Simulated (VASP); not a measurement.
# TiPb3 under several levels and settings, part 4 of 4

How do the results for TiPb3 move with the method? The cell is invented: it takes the structure of COD entry 1537623, Pb (space group 194 there), with some of its atoms replaced by other elements, volume scaled by an estimate. It may not be a known or stable phase. Left out of this account: 1 further run (bands with r2SCAN + SOC: it ended without a result to show).

VASP 6.6.1, plane waves and PAW; the level of theory is named at each step.

Still holding for the runs below: The k-mesh is coarse for a metal.

So far, pressure (GPa): step 2 (relaxation of the start cell, PBE) -0.0204; step 3 (second relaxation, PBE) 0.0550; step 7 (self-consistent run (PBE + SOC, through ASE)) 0.328.

## Step 8: Self-consistent run (PBE, atoms displaced, through ASE), changed input

This step: PBE, spin-polarised from a ferromagnetic start; plane waves and PAW (Pb, Ti); invented cell (VASP 6.6.1).

A single point gives energy, forces and stress at these settings. Some settings are moved from the usual, to see what they do.

The input, run.py:

```python
import numpy as np
from ase.calculators.vasp import Vasp
from ase import Atoms
from ase.dft.bandgap import bandgap

atoms = Atoms(['Pb', 'Pb', 'Pb', 'Ti'],
              cell=[[3.39679843, -0.0, 0.0], [-1.69839972, 2.94171413, 0.0], [0.0, 0.0, 10.76158517]],
              scaled_positions=[[0.018885, -0.004246, 0.003453], [0.328, 0.673929, 0.719676], [0.342255, 0.671116, 0.274968], [-0.022644, -0.031075, 0.505042]],
              pbc=True)

calc = Vasp(
    xc='pbe',
    pp='PBE',
    prec='Accurate',
    encut=400,
    ediff=1e-06,
    nelm=100,
    ismear=-1,
    sigma=0.1,
    lreal=False,
    algo='VeryFast',
    ispin=2,
    lmaxmix=4,
    lorbit=11,
    lwave=False,
    lcharg=False,
    kpar=2,
    isif=2,
    nbands=12,
    pp_version='64',
    setups={'Pb': '', 'Ti': ''},
    kpts=(7, 7, 2),
    gamma=True,
    txt='vasp.out',
    magmom=[0.0, 0.0, 0.0, 1.0],
)
atoms.calc = calc

print("energy (eV):", round(atoms.get_potential_energy(), 6))
print("Fermi level (eV):", round(calc.get_fermi_level(), 4))
print("forces (eV/A):")
print(np.round(atoms.get_forces(), 4))
print("stress (GPa, Voigt, tension positive):", np.round(atoms.get_stress() * 160.21766, 3))
print("magnetic moment (muB):", round(atoms.get_magnetic_moment(), 3))
gap, p1, p2 = bandgap(calc, direct=False)
print("gap on the mesh (eV):", round(gap, 4))
```

The projector-augmented-wave data sets are Pb and Ti (PBE family, release 64).

Run with:

```console
> export ASE_VASP_COMMAND="mpirun -np 2 vasp_std"
> python run.py
```

Log:

```text
energy (eV): -17.728459
Fermi level (eV): 4.7075
forces (eV/A):
[[ 0.0149  0.0161 -0.1728]
 [ 0.0082 -0.0477  0.1645]
 [-0.0157 -0.0293  0.4685]
 [-0.0073  0.0609 -0.4603]]
stress (GPa, Voigt, tension positive): [ 0.03   0.318 -0.231  0.036 -0.045  0.017]
magnetic moment (muB): 0.007
gap on the mesh (eV): 0.0
```

Elapsed: 43 s, on 2 MPI ranks of Intel Xeon 6975P-C (Granite Rapids), shared host; peak memory 0.52 GiB.

The INCAR that ASE wrote:

```
ENCUT = 400.000000
SIGMA = 0.100000
EDIFF = 1.00e-06
ALGO = VeryFast
GGA = PE
PREC = Accurate
ISIF = 2
ISMEAR = -1
ISPIN = 2
KPAR = 2
LMAXMIX = 4
LORBIT = 11
NBANDS = 12
NELM = 100
MAGMOM = 3*0.0000 1*1.0000
LCHARG = .FALSE.
LWAVE = .FALSE.
LREAL = .FALSE.
```

The KPOINTS that ASE wrote:

```
KPOINTS created by Atomic Simulation Environment
0
Gamma
7 7 2
0 0 0
```

VASP's own log, vasp.out:

```text
[... set-up lines as in an earlier step ...]
 entering main loop
       N       E                     dE             d eps       ncg     rms          rms(c)
RMM:   1     0.733567211688E+02    0.73357E+02   -0.31045E+03  1200   0.690E+02
RMM:   2     0.440228608631E+01   -0.68954E+02   -0.66985E+02  1200   0.164E+02
RMM:   3    -0.107029593947E+02   -0.15105E+02   -0.14854E+02  1200   0.597E+01
RMM:   4    -0.153775457931E+02   -0.46746E+01   -0.39137E+01  1200   0.416E+01
RMM:   5    -0.173598009828E+02   -0.19823E+01   -0.16361E+01  1200   0.251E+01
RMM:   6    -0.182917417305E+02   -0.93194E+00   -0.79133E+00  1200   0.204E+01
RMM:   7    -0.187644819719E+02   -0.47274E+00   -0.43201E+00  1200   0.124E+01
RMM:   8    -0.190446214537E+02   -0.28014E+00   -0.24296E+00  1200   0.106E+01
RMM:   9    -0.193428781239E+02   -0.29826E+00   -0.28086E+00  3535   0.624E+00
RMM:  10    -0.193942885505E+02   -0.51410E-01   -0.39265E-01  3462   0.131E+00
RMM:  11    -0.194030838886E+02   -0.87953E-02   -0.74887E-02  3532   0.609E-01
RMM:  12    -0.194050242158E+02   -0.19403E-02   -0.17836E-02  3425   0.240E-01    0.130E+01
RMM:  13    -0.200519274416E+02   -0.64690E+00   -0.26295E+01  4776   0.283E+01    0.948E+00
RMM:  14    -0.180911432750E+02    0.19608E+01   -0.90853E+00  4502   0.158E+01    0.630E+00
RMM:  15    -0.177965905412E+02    0.29455E+00   -0.89795E-01  4390   0.624E+00    0.158E+00
RMM:  16    -0.177920612929E+02    0.45292E-02   -0.36769E-02  3282   0.800E-01    0.763E-01
RMM:  17    -0.177938706361E+02   -0.18093E-02   -0.88383E-03  3127   0.446E-01    0.404E-01
RMM:  18    -0.177934567523E+02    0.41388E-03   -0.27607E-03  3326   0.241E-01    0.139E-01
RMM:  19    -0.177938808923E+02   -0.42414E-03   -0.93891E-04  3240   0.121E-01    0.122E-01
RMM:  20    -0.177941311494E+02   -0.25026E-03   -0.47160E-04  3244   0.760E-02    0.976E-02
RMM:  21    -0.177945071266E+02   -0.37598E-03   -0.45866E-04  3265   0.753E-02    0.876E-02
RMM:  22    -0.177948460505E+02   -0.33892E-03   -0.51220E-04  3408   0.805E-02    0.731E-02
RMM:  23    -0.177953430379E+02   -0.49699E-03   -0.14753E-03  3899   0.140E-01    0.482E-02
RMM:  24    -0.177956888593E+02   -0.34582E-03   -0.19751E-03  3958   0.162E-01    0.323E-02
RMM:  25    -0.177957877984E+02   -0.98939E-04   -0.49802E-04  3462   0.798E-02    0.272E-02
RMM:  26    -0.177959051007E+02   -0.11730E-03   -0.12138E-03  3858   0.133E-01    0.154E-02
RMM:  27    -0.177959474820E+02   -0.42381E-04   -0.45739E-04  3477   0.782E-02    0.907E-03
RMM:  28    -0.177959734246E+02   -0.25943E-04   -0.40286E-04  3494   0.755E-02    0.444E-03
RMM:  29    -0.177959826028E+02   -0.91782E-05   -0.11392E-04  3268   0.383E-02    0.454E-03
RMM:  30    -0.177959871778E+02   -0.45750E-05   -0.73620E-05  3219   0.318E-02    0.174E-03
RMM:  31    -0.177959896167E+02   -0.24389E-05   -0.27228E-05  2922   0.161E-02    0.227E-03
RMM:  32    -0.177959906463E+02   -0.10297E-05   -0.10571E-05  2619   0.104E-02    0.102E-03
RMM:  33    -0.177959915084E+02   -0.86207E-06   -0.10362E-05  2517   0.859E-03    0.605E-04
RMM:  34    -0.177959920178E+02   -0.50940E-06   -0.54243E-06  1951   0.566E-03
   1 F= -.17795992E+02 E0= -.17728459E+02  d E =-.135065E+00  mag=     0.0062
```

OUTCAR, selected parts (step 8):

```text
   k-points           NKPTS =     50   k-points in BZ     NKDIM =     50   number of bands    NBANDS=     12

   NELECT =      16.0000    total number of electrons

 E-fermi :   4.7075

 spin component 1
 k-point     1 :       0.0000    0.0000    0.0000
  band No.  band energies     occupation
    ...
      2      -5.9042      1.00000
      3      -5.0721      1.00000
      4       1.1366      1.00000
      5       1.1449      1.00000
      6       4.5314      0.85331
      7       5.2061      0.00679
      8       5.2239      0.00569
      9       5.8443      0.00001
     10       5.9064      0.00001
     11       7.4061      0.00000
    ...

 k-point     2 :       0.1429    0.0000    0.0000
  band No.  band energies     occupation
    ...
      2      -5.5470      1.00000
      3      -4.7156      1.00000
      4       1.4841      1.00000
      5       1.5267      1.00000
      6       4.6738      0.58344
      7       4.9456      0.08461
      8       5.4198      0.00081
      9       5.6232      0.00011
     10       5.7997      0.00002
     11       7.6416      0.00000
    ...

  Total       -0.0201569     -0.2132682      0.1550256     -0.0111814     -0.0243683      0.0300686
  in kB       -0.3003219     -3.1775346      2.3097639     -0.1665948     -0.3630696      0.4479987
  external PRESSURE =      -0.3893642 kB  Pullay stress =       0.0000000 kB

 POSITION                                       TOTAL-FORCE (eV/Angst)
 -----------------------------------------------------------------------------------
     -1.62704      2.92922      0.03716         0.014858      0.016105     -0.172770
     -0.03045      1.98251      7.74485         0.008189     -0.047684      0.164540
      0.02275      1.97423      2.95909        -0.015731     -0.029317      0.468515
      1.67426      2.85030      5.43505        -0.007315      0.060896     -0.460285
 -----------------------------------------------------------------------------------
    total drift:                                0.000115      0.000136     -0.000018

  FREE ENERGIE OF THE ION-ELECTRON SYSTEM (eV)
  ---------------------------------------------------
  free  energy   TOTEN  =       -17.7959920178 eV

  energy  without entropy=      -17.6609269070  energy(sigma->0) =      -17.72845946

 magnetization (x)
# of ion       s       p       d       tot
------------------------------------------
    1        0.000  -0.000  -0.000  -0.000
    2        0.000   0.000   0.000   0.000
    3        0.000   0.000   0.000   0.000
    4        0.000   0.000   0.006   0.006
--------------------------------------------------
tot          0.000   0.000   0.006   0.006

[... 2 parts as in an earlier step ...]

[... 19 further parts left out ...]
```

ALGO acts on the way to self-consistency or on speed; a fully converged result doesn't depend on them, though slow mixing can meet EDIFF with the stress still off. The data sets Pb and Ti keep the semicore shell frozen, which is cheaper and a little less accurate.

This step gave:

- SCF cycles: 34
- electrons: 16
- bands: 12
- symmetry operations: 1
- free energy (TOTEN): -17.80 eV
- energy at zero smearing: -17.73 eV
- Fermi energy: 4.707 eV
- pressure: -0.03894 GPa
- moment of the cell, from the last line of the log: 0.0062 μB

Spin moment in the PAW sphere by atom:

| atom | spin moment in the PAW sphere (μB) |
| --- | --- |
| Pb1 | 0.0000 |
| Pb2 | 0.0000 |
| Pb3 | 0.0000 |
| Ti4 | 0.0060 |

Force by atom:

| atom | x (eV/Å) | y (eV/Å) | z (eV/Å) | size |
| --- | --- | --- | --- | --- |
| Pb1 | 0.015 | 0.016 | -0.173 | 0.174 |
| Pb2 | 0.008 | -0.048 | 0.165 | 0.172 |
| Pb3 | -0.016 | -0.029 | 0.469 | 0.470 |
| Ti4 | -0.007 | 0.061 | -0.460 | 0.464 |

The pressure is -0.04 GPa and the largest force 0.470 eV/Å, so the cell is not at a minimum at these settings.

## Step 9: Results

- relaxed volume (PBE, 7×7×2 mesh): 26.88 Å³/atom
- relaxed conventional cell a, b, c (PBE, 7×7×2 mesh): 3.397, 3.397, 10.762 Å; angles 90.0, 90.0, 120.0°
- space group after relaxing, within 0.02 Å (held by the run) (PBE, 7×7×2 mesh): P-6m2 (No. 187)
- pressure (PBE, 7×7×2 mesh): 0.0549 GPa
- pressure (PBE + SOC, 5×5×2 mesh, ferromagnetic start): 0.328 GPa (xx, yy, zz: 0.98, 0.98, -0.98)
- largest site moment (PBE + SOC, 5×5×2 mesh, ferromagnetic start): 0.556 μB on Ti4

Relaxation of the start cell: The cell grew by 2.3 % in volume. From the first step to the last the energy fell by 0.499 eV, and the largest move was 0.33 Å (Pb2 and 1 other atom alike). Self-consistent run (PBE + SOC, through ASE): Of the spin moment in the PAW sphere by atom, the largest in size is 0.556 μB, on Ti4. Self-consistent run (PBE + SOC, through ASE): Of the orbital moment by atom, the largest in size is 0.0080 μB, on Ti4. Self-consistent run (PBE + SOC, through ASE): Of the on-site spin-orbit energy by atom, the largest in size is -1.16 eV, on Pb1; means by element: Pb -1.12, Ti -0.01. Self-consistent run (PBE, atoms displaced, through ASE), changed input: Of the spin moment in the PAW sphere by atom, the largest in size is 0.0060 μB, on Ti4. The k-sampling is coarse for a metal, so the Fermi level, moments, pressures and the shape of the cell carry errors. No search among competing phases was made. All values are for a static lattice at zero temperature.

[Lines on the potential files, build, host, timing and source positions are cut from VASP's logs without a mark.]

[Logs are printed without paths, hosts, clocks, repeated set-up lines and the standing remarks that a program may print on its own settings, such as how far it seeks lower states.]

[Hosts, paths, dates, database ids (printed as entryN), source tags and the programs' standing remarks are cut or masked in the printed files.]

[A measured line is paired with the nearest computed mode of its activity, which favours agreement.]

[In band tables of VASP the shares of atoms and orbitals are scaled to a sum of 1 inside the atoms' spheres.]
